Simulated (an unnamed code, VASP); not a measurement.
# Cross-check of AlN between VASP and the unnamed code

Aim: how closely do two programs agree when they are given the same cell, functional and k mesh? The cell is taken from a series of runs on this material, whose earlier steps may have relaxed, scaled, displaced or heated it; both programs get it as it stands.

Calculated with the unnamed code; plane waves, with VASP 6.6.1 beside it; LDA.

## Step 1: Starting point

It takes space group Fm-3m (No. 225, cubic). Conventional cell: a = 4.004 Å, b = 4.004 Å, c = 4.004 Å, α = 90.00°, β = 90.00°, γ = 90.00°. Al has 6 N at 2.00 Å nearest. N has 6 Al at 2.00 Å nearest. Farther neighbours and most contacts between anions are not listed.

Coordinates:

```cif
data_structure
_symmetry_space_group_name_H-M 'P 1'
_symmetry_Int_Tables_number 1
_cell_length_a 2.8311
_cell_length_b 2.8311
_cell_length_c 2.8311
_cell_angle_alpha 60.000
_cell_angle_beta 60.000
_cell_angle_gamma 60.000
_cell_volume 16.04
loop_
_atom_site_label
_atom_site_type_symbol
_atom_site_fract_x
_atom_site_fract_y
_atom_site_fract_z
_atom_site_occupancy
Al1 Al 0.50000 0.50000 0.50000 1
N2 N 0.00000 0.00000 0.00000 1
```

## Step 2: VASP: relaxation of cell and atoms, LDA

The relaxed volume is the usual yardstick between codes: in a stiff, nearly cubic crystal its relative difference is about their pressure difference at one cell divided by the bulk modulus.

Lines of VASP's logs that name or quote its potential files are left out.

INCAR

```
SYSTEM = AlN
PREC = Accurate
ENCUT = 600
EDIFF = 1E-07
NELM = 120
ISMEAR = 0
SIGMA = 0.02
LREAL = .FALSE.
ALGO = Normal
GGA = CA
NBANDS = 10
LORBIT = 11
LWAVE = .FALSE.
LCHARG = .FALSE.
ISIF = 3
IBRION = 2
NSW = 80
EDIFFG = -0.005
LASPH = .TRUE.
GGA_COMPAT = .FALSE.
NELMIN = 4
EFERMI = MIDGAP
```

POSCAR

```
AlN
1.0
   -2.0018560000      0.0000000000      2.0018560000
    0.0000000000      2.0018560000      2.0018560000
   -2.0018560000      2.0018560000      0.0000000000
Al N
1 1
Direct
    0.5000000000      0.5000000000      0.5000000000
    0.0000000000      0.0000000000      0.0000000000
```

KPOINTS

```
Automatic mesh
0
Gamma
8 8 8
0 0 0
```

The projector-augmented-wave data sets are Al and N (LDA family, release 64).

Started as:

```
$ mpirun -np 1 vasp_std
```

What it wrote:

```text
[banner, memory and clock lines left out]
running    1 mpi-ranks, on    1 nodes
 distrk:  each k-point on    1 cores,    1 groups
 distr:  one band on    1 cores,    1 groups

 POSCAR found type information on POSCAR AlN
 POSCAR found :  2 types and       2 ions
 LDA part: xc-table for (Slater(with rela. corr.)+CA(PZ))
 , standard interpolation
 POSCAR, INCAR and KPOINTS ok, starting setup
 FFT: planning ... GRIDC
 FFT: planning ... GRID_SOFT
 FFT: planning ... GRID
 WAVECAR not read
 entering main loop
       N       E                     dE             d eps       ncg     rms          rms(c)
DAV:   1     0.678552082683E+01    0.67855E+01   -0.47063E+03   580   0.847E+02
DAV:   2    -0.176068660771E+02   -0.24392E+02   -0.22088E+02   754   0.124E+02
DAV:   3    -0.181367275584E+02   -0.52986E+00   -0.52889E+00   692   0.164E+01
DAV:   4    -0.181380003875E+02   -0.12728E-02   -0.12728E-02   658   0.940E-01
DAV:   5    -0.181380070396E+02   -0.66521E-05   -0.66521E-05   670   0.685E-02    0.779E+00
DAV:   6    -0.162891549503E+02    0.18489E+01   -0.83994E+00   598   0.164E+01    0.281E+00
DAV:   7    -0.162493644217E+02    0.39791E-01   -0.12689E-01   658   0.280E+00    0.171E+00
DAV:   8    -0.162301855115E+02    0.19179E-01   -0.12693E-02   590   0.113E+00    0.238E-01
DAV:   9    -0.162301160989E+02    0.69413E-04   -0.41191E-04   662   0.126E-01    0.145E-01
DAV:  10    -0.162301170304E+02   -0.93154E-06   -0.13120E-05   622   0.306E-02    0.207E-02
DAV:  11    -0.162301168369E+02    0.19349E-06   -0.22258E-07   690   0.440E-03    0.448E-03
DAV:  12    -0.162301168311E+02    0.58774E-08   -0.19896E-08   318   0.100E-03
   1 F= -.16230117E+02 E0= -.16230117E+02  d E =-.162301E+02
 curvature:   0.00 expect dE= 0.000E+00 dE for cont linesearch  0.000E+00
 trial: gam= 0.00000 g(F)=  0.135E-60 g(S)=  0.309E-02 ort = 0.000E+00 (trialstep = 0.100E+01)
 search vector abs. value=  0.309E-02
 bond charge predicted
       N       E                     dE             d eps       ncg     rms          rms(c)
DAV:   1    -0.162345561212E+02   -0.44393E-02   -0.11761E-01   590   0.291E+00    0.472E-01
DAV:   2    -0.162302177610E+02    0.43384E-02   -0.20123E-02   598   0.865E-01    0.109E-01
DAV:   3    -0.162301245638E+02    0.93197E-04   -0.41579E-04   620   0.176E-01    0.395E-02
DAV:   4    -0.162300843871E+02    0.40177E-04   -0.16886E-05   594   0.279E-02    0.166E-02
DAV:   5    -0.162300799249E+02    0.44621E-05   -0.32436E-06   604   0.120E-02    0.815E-03
DAV:   6    -0.162300799016E+02    0.23307E-07   -0.19184E-08   314   0.117E-03
   2 F= -.16230080E+02 E0= -.16230080E+02  d E =0.369294E-04
 trial-energy change:    0.000037  1 .order    0.000029   -0.003088    0.003145
 step:   0.4934(harm=  0.4954)  dis= 0.00000  next Energy=   -16.230878 (dE=-0.761E-03)
 bond charge predicted
       N       E                     dE             d eps       ncg     rms          rms(c)
DAV:   1    -0.162320202546E+02   -0.19403E-02   -0.30257E-02   590   0.148E+00    0.239E-01
DAV:   2    -0.162309100973E+02    0.11102E-02   -0.50678E-03   598   0.435E-01    0.561E-02
DAV:   3    -0.162308856171E+02    0.24480E-04   -0.11042E-04   624   0.905E-02    0.203E-02
DAV:   4    -0.162308754905E+02    0.10127E-04   -0.43163E-06   594   0.142E-02    0.873E-03
DAV:   5    -0.162308743545E+02    0.11360E-05   -0.84004E-07   596   0.615E-03    0.416E-03
DAV:   6    -0.162308743503E+02    0.42473E-08   -0.47297E-09   296   0.587E-04
   3 F= -.16230874E+02 E0= -.16230874E+02  d E =-.757519E-03
 curvature:  -0.25 expect dE=-0.420E-09 dE for cont linesearch -0.420E-09
 trial: gam= 0.00000 g(F)=  0.940E-61 g(S)=  0.170E-08 ort =-0.229E-05 (trialstep = 0.899E+00)
 search vector abs. value=  0.180E-08
 reached required accuracy - stopping structural energy minimisation
```

From OUTCAR (step 2):

```text
ion  position               nearest neighbor table
   1  0.500  0.500  0.500-   2 2.00   2 2.00   2 2.00   2 2.00   2 2.00   2 2.00
   2  0.000  0.000  0.000-   1 2.00   1 2.00   1 2.00   1 2.00   1 2.00   1 2.00

  LATTYP: Found a face centered cubic cell.
 ALAT       =     4.0037120000

 Subroutine GETGRP returns: Found 48 space group operations
 (whereof 48 operations were pure point group operations)

The static configuration has the point symmetry O_h .

 Found     29 irreducible k-points:

   k-points           NKPTS =     29   k-points in BZ     NKDIM =     29   number of bands    NBANDS=     10

   dimension x,y,z NGX =    24 NGY =   24 NGZ =   24
   dimension x,y,z NGXF=    48 NGYF=   48 NGZF=   48

   ENCUT  =  600.0 eV  44.10 Ry    6.64 a.u.   5.65  5.65  5.65*2*pi/ulx,y,z

   NELECT =       8.0000    total number of electrons

 k-points in reciprocal lattice and weights: Automatic mesh
   0.00000000  0.00000000  0.00000000       0.002
   0.12500000  0.00000000  0.00000000       0.016
   0.25000000  0.00000000  0.00000000       0.016
   0.37500000  0.00000000  0.00000000       0.016
   0.50000000  0.00000000  0.00000000       0.008
   0.12500000  0.12500000  0.00000000       0.012
   0.25000000  0.12500000  0.00000000       0.047
   0.37500000  0.12500000  0.00000000       0.047
   0.50000000  0.12500000  0.00000000       0.047
[...]
-0.37500000  0.50000000  0.12500000       0.023
  -0.25000000  0.50000000  0.25000000       0.012

 average (electrostatic) potential at core
       1 -67.0993       2 -56.5970

 E-fermi :  12.3390

 k-point     1 :       0.0000    0.0000    0.0000
  band No.  band energies     occupation
      1      -7.6105      2.00000
      2      10.0017      2.00000
      3      10.0017      2.00000
      4      10.0017      2.00000
      5      16.0970      0.00000
      6      22.0926      0.00000
      7      22.0926      0.00000
      8      22.0926      0.00000
      9      27.3770      0.00000
    ...

 k-point     2 :       0.1250    0.0000    0.0000
  band No.  band energies     occupation
      1      -7.2809      2.00000
      2       8.5145      2.00000
      3       9.8077      2.00000
      4       9.8077      2.00000
      5      16.8960      0.00000
      6      20.9608      0.00000
      7      22.5274      0.00000
      8      22.5274      0.00000
      9      25.8759      0.00000
    ...

 k-point     3 :       0.2500    0.0000    0.0000
  band No.  band energies     occupation
      1      -6.3391      2.00000
      2       5.6299      2.00000
      3       9.3875      2.00000
      4       9.3875      2.00000
      5      17.0808      0.00000
      6      21.2269      0.00000
      7      22.3009      0.00000
      8      22.3009      0.00000
      9      26.1824      0.00000
    ...

  Total       -0.0001531     -0.0001531     -0.0001531      0.0000000      0.0000000      0.0000000
  in kB       -0.0151801     -0.0151801     -0.0151801      0.0000000      0.0000000      0.0000000
  external PRESSURE =      -0.0151801 kB  Pullay stress =       0.0000000 kB

  energy-cutoff  :      600.00
  volume of cell :       16.16
      direct lattice vectors                 reciprocal lattice vectors
    -2.006777317 -0.000000000  2.006777317    -0.249155696 -0.249155696  0.249155696
     0.000000000  2.006777317  2.006777317     0.249155696  0.249155696  0.249155696
    -2.006777317  2.006777317 -0.000000000    -0.249155696  0.249155696 -0.249155696

 POSITION                                       TOTAL-FORCE (eV/Angst)
 -----------------------------------------------------------------------------------
     -2.00678      2.00678      2.00678        -0.000000     -0.000000     -0.000000
      0.00000      0.00000      0.00000         0.000000      0.000000      0.000000
 -----------------------------------------------------------------------------------
    total drift:                                0.000000      0.000000     -0.000000

  FREE ENERGIE OF THE ION-ELECTRON SYSTEM (eV)
  ---------------------------------------------------
  free  energy   TOTEN  =       -16.2308743503 eV

  energy  without entropy=      -16.2308743503  energy(sigma->0) =      -16.23087435

 reached required accuracy - stopping structural energy minimisation

 total charge
# of ion       s       p       d       tot
------------------------------------------
    1        0.327   0.428   0.000   0.754
    2        1.204   2.643   0.000   3.847
--------------------------------------------------
tot          1.530   3.071   0.000   4.601

[... 3 further parts left out ...]
```

## Step 3: unnamed code: relaxation of cell and atoms, LDA

Unnamed-code runs on norm-conserving files, of PseudoDojo where its log says so.

The same cell, functional (in two slightly different forms), mesh and smearing now go to the unnamed code, which takes its cutoff from its data sets.

input.yaml

```yaml
crystal:
  lattice:
    - [-2.0018561702, 0.0, 2.0018561702]
    - [0.0, 2.0018561702, 2.0018561702]
    - [-2.0018561702, 2.0018561702, 0.0]
  atoms:
    - { symbol: Al, position: [0.5, 0.5, 0.5] }
    - { symbol: "N", position: [0.0, 0.0, 0.0] }
kpoints:
  mp_grid: { grid: [8, 8, 8] }
hamiltonian:
  xc: lda
  pseudopotentials: { kind: nc, accuracy: standard }
scf:
  occupations: { method: gaussian, width: 0.02 }
output:
  forces: true
  stress: true
  eigenvalues: true
relax:
  adjacent_minimum: "off"
  f_tol: 0.003
  max_steps: 80
  cell: { stress_tol: 0.03 }
```

Started as:

```
$ dft run input.yaml --threads 2 --pin off --max-ram 4096MiB --backend cpu --events-out ev --progress --plain --runs-dir out
```

What it wrote:

```text
Engine: dft, aarch64-unknown-linux-gnu
Pseudopotentials: kind: nc
Pseudopotential: Al, nc, valence charge 3, recommended cutoff 598.650497 eV (normal), Al.nc.paw (PseudoDojo's, or run here from an input of PseudoDojo's; its table is named by hamiltonian.pseudopotentials.accuracy)
Pseudopotential: N, nc, valence charge 5, recommended cutoff 1142.878222 eV (normal), N.nc.paw (PseudoDojo's, or run here from an input of PseudoDojo's; its table is named by hamiltonian.pseudopotentials.accuracy)
Functional definition: SPW92
  exchange = slater_x
  correlation = pw_c
Crystal: 2 atoms, lattice volume = 16.045 Å³
Basis set: ecut = 1142.878222 eV, 1411 PW (Γ)
Bands: 8, of which v1, the nominal top of the filled ones, is band 4 counted from 1 (3 counted from 0)
Symmetry: 48 space group operations
Space group: Fm-3m (ITA 225), of the structure as read, at distance tolerance 2.5e-5 Å
k-points: 29 of 512
Non-local potential: Al, projectors of the file, l = 0: 2, l = 1: 2, l = 2: 2
Non-local potential: N, projectors of the file, l = 0: 2, l = 1: 2
Initial density: superposition of atomic densities (chi_scale 0.1, normalization cell, long waves kept (reshape's long-wave potential 0.00 eV rms))
Initial wavefunctions: pseudopotential atomic-orbital guess
Functional: x = slater, c = lda
SCF iter   1: F=—  HF=-350.450706 eV  |F-HF|=—  |Δ(HF+E_count)|=         —  Δρ=1.44e-1  dr2=3.55e0  ethr=3.10e-3  ⟨swp⟩=5.3  Hψ=2025  notcnv=0
preconditioner: auto → none  [insulator: Δε(μ)=6.841 eV  Ē_g=17.963 eV  σ=0.020 eV  W_gap=1.00  n_scr=0 (ndim 8)  ℏωp=26.2 eV  f_vac=0.000  D(μ)=0.00/eV (n_scr^D=0)  ε∞_Penn≈3.1]
SCF iter   2: F=—  HF=-349.397716 eV  |F-HF|=—  |Δ(HF+E_count)|=    1.05e0  Δρ=6.16e-2  dr2=3.14e-1  ethr=3.10e-3  ⟨swp⟩=3.0  Hψ=810  notcnv=0
SCF iter   3: F=—  HF=-349.307505 eV  |F-HF|=—  |Δ(HF+E_count)|=   9.02e-2  Δρ=1.91e-2  dr2=2.67e-2  ethr=3.10e-3  ⟨swp⟩=2.3  Hψ=479  notcnv=0
SCF iter   4: F=—  HF=-349.300547 eV  |F-HF|=—  |Δ(HF+E_count)|=   6.96e-3  Δρ=6.73e-4  dr2=1.93e-5  ethr=3.34e-4  ⟨swp⟩=2.0  Hψ=350  notcnv=0
SCF iter   5: F=—  HF=-349.300565 eV  |F-HF|=—  |Δ(HF+E_count)|=   1.74e-5  Δρ=1.33e-4  dr2=1.16e-6  ethr=2.42e-7  ⟨swp⟩=2.0  Hψ=346  notcnv=0
SCF iter   6: F=-349.300565 eV  HF=-349.300565 eV  |F-HF|=4.88e-9  |Δ(HF+E_count)|=   1.91e-8  Δρ=6.40e-6  dr2=6.53e-9  ethr=1.25e-9  ⟨swp⟩=6.6  Hψ=1337  notcnv=0
SCF 1 converged in 6 iterations: F = -349.300565 eV  dr2 = 6.53e-9
relax step   1: F+E_penalty+E_count = -349.30056487 eV  Δ(F+E_penalty+E_count) = +0.000e0 eV  max|allowed force component| = 5.916e-31 eV/Å  Δτ_max = 0.0000 Å  P = -0.007 GPa  Ω = 16.045 Å³  (6 SCF iters, dr2 threshold 1.00e-7 eV, accepted)
Initial density: handed on by an earlier stage of this run
Initial wavefunctions: pseudopotential atomic-orbital guess (no wavefunctions were taken with the density)
iter 1 solved again at ethr=4.94e-8 eV; its pass at ethr=3.10e-3 eV (dr2=3.95e-6 eV) is discarded
SCF iter   1: F=—  HF=-349.300565 eV  |F-HF|=—  |Δ(HF+E_count)|=         —  Δρ=6.10e-6  dr2=5.93e-9  ethr=4.94e-8  ⟨swp⟩=3.4  Hψ=2872  notcnv=0
preconditioner: auto → none  [insulator: Δε(μ)=4.767 eV  Ē_g=17.024 eV  σ=0.020 eV  W_gap=1.00  n_scr=0 (ndim 8)  ℏωp=26.2 eV  f_vac=0.001  D(μ)=0.00/eV (n_scr^D=0)  ε∞_Penn≈3.4]
SCF iter   2: F=—  HF=-349.300565 eV  |F-HF|=—  |Δ(HF+E_count)|=   5.31e-8  Δρ=2.37e-6  dr2=3.42e-10  ethr=7.41e-11  ⟨swp⟩=2.1  Hψ=349  notcnv=0
SCF iter   3: F=—  HF=-349.300565 eV  |F-HF|=—  |Δ(HF+E_count)|=  8.84e-11  Δρ=8.94e-7  dr2=4.78e-11  ethr=4.28e-12  ⟨swp⟩=2.5  Hψ=338  notcnv=0
SCF iter   4: F=-349.300565 eV  HF=-349.300565 eV  |F-HF|=5.12e-13  |Δ(HF+E_count)|=  1.33e-11  Δρ=1.83e-7  dr2=1.69e-12  ethr=1.00e-12  ⟨swp⟩=5.7  Hψ=839  notcnv=0
SCF 2 converged in 4 iterations: F = -349.300565 eV  dr2 = 1.69e-12
relax step   2: F+E_penalty+E_count = -349.30056488 eV  Δ(F+E_penalty+E_count) = -3.035e-9 eV  max|allowed force component| = 4.355e-31 eV/Å  Δτ_max = 0.0000 Å  P = -0.007 GPa  Ω = 16.045 Å³  stress off target by 6.57e-3 GPa  SCF on the basis re-selected at this cell (its energy is not comparable with the rows above)  (4 SCF iters)
basis re-selected at this cell: Δ(F+E_penalty+E_count) = -3.035e-9 eV, ΔP = +0.001 GPa vs the last step (what re-selecting the basis moved, of the pressure what is left beyond the Pulay correction that the steps carried, after the strain that the cell walked since its last selection, with what the two solves' SCF thresholds leave and, on support functions, any second-order correction that the steps lacked; it is no m [...]
SCF converged after 4 iterations
Free energy (F): -349.300565 eV
Harris-Foulkes:  -349.300565 eV  (|F-HF|=5.12e-13)
Internal energy: -349.300565 eV  (E = F + TS)
E sigma→0 (E₀):  -349.300565 eV
Fermi energy:    13.705626 eV
--- Per-component energies (eV) ---
  E_band       = 39.148471
  E_kinetic    = 228.932719
  E_local      = -160.100826  (includes V_loc(G=0)·N_el)
  E_nonlocal   = -21.193554
  E_hartree    = 59.914308
  E_xc         = -117.737163
  E_vxc        = -128.318487  (∫ρ·V_xc dr)
  E_ewald      = -339.116049
  E_smearing   = -0.000000  (= −TS)
  E_closure    = -0.000000  (closes the sum)
  Σ components = -349.300565   (vs F -349.300565, Δ=0.00e0)
--- Forces (eV/Å), atoms counted from 1 ---
  atom   1  Al    -0.00000000    -0.00000000    -0.00000000
  atom   2  N      0.00000000     0.00000000     0.00000000
  max |Σ_I F_I| component: 9.86e-32 eV/Å
--- Stress (GPa, compression-positive) ---
       -0.006571      -0.000000       0.000000
       -0.000000      -0.006571       0.000000
       -0.000000      -0.000000      -0.006571
  P = ⅓ Tr σ = -0.0066 GPa (-0.066 kbar)
--- Band table (eV; the first three rows and the last of 29) ---
  k-point 0: bands = ["-6.3393", "11.3222", "11.3222", "11.3222", "17.5278", "23.5209", "23.5209", "23.5209"]
  k-point 1: bands = ["-6.0077", "9.8387", "11.1271", "11.1271", "18.3189", "22.3717", "23.9572", "23.9572"]
  k-point 2: bands = ["-5.0597", "6.9456", "10.7042", "10.7042", "18.4966", "22.6258", "23.7367", "23.7367"]
  k-point 28: bands = ["-1.6423", "5.4376", "5.4376", "7.3085", "19.5723", "22.1301", "22.1301", "23.8001"]
--- Relaxed structure (1 steps of the walk, 1 accepted, 1 SCFs on fresh bases) ---
  F+E_penalty+E_count = -349.30056488 eV   max|allowed force component| = 4.355e-31 eV/Å   (the final SCF, on the basis selected at the relaxed cell)
  cell:  # Å, volume = 16.0446 Å³
    - [-2.0018561702, 0.0, 2.0018561702]
    - [0.0, 2.0018561702, 2.0018561702]
    - [-2.0018561702, 2.0018561702, 0.0]
  atoms:
    - { symbol: Al, position: [0.5, 0.5, 0.5] }
    - { symbol: N, position: [0.0, 0.0, 0.0] }
```

The job ended after 2.4 s (2 threads of Arm Neoverse N1, shared host; peak memory 0.26 GiB).

## Step 4: Side by side

Known differences besides the potentials themselves: the two LDA forms differ slightly; the cutoff is 1142.88 eV in the unnamed code and 600 eV in VASP; VASP's log shows a relativistic correction to its local exchange, the unnamed code's none; the unnamed code adds a Pulay correction to the stress that steers its cell, VASP none. Total energies have different zeros and are not compared.

Both answers:

| quantity | unnamed code | VASP | difference |
| --- | --- | --- | --- |
| volume (Å³) | 16.04 | 16.16 | -0.73 % |
| edge a after relaxation, in the typed setting (Å) | 2.831 | 2.838 | -0.24 % |

## Step 5: Results

```yaml
difference_in_volume_relaxation_of_cell_and_atoms_lda: -0.73 %
```

The difference in volume is -0.73 % (relaxation of cell and atoms, LDA), within the 1.2 % picked in this series as the mark of a large difference, as far as the stopping tolerances let one tell. How closely two codes agree says nothing of how well the functional describes the real material.

[Lines on the potential files, build, host, timing and source positions are cut from VASP's logs without a mark.]

[Logs are printed without paths, hosts, clocks, repeated set-up lines and the standing remarks that a program may print on its own settings, such as how far it seeks lower states.]

[Hosts, paths, dates, database ids (printed as entryN), source tags and the programs' standing remarks are cut or masked in the printed files.]

[VASP runs that did not converge can be left out without a line of their own.]
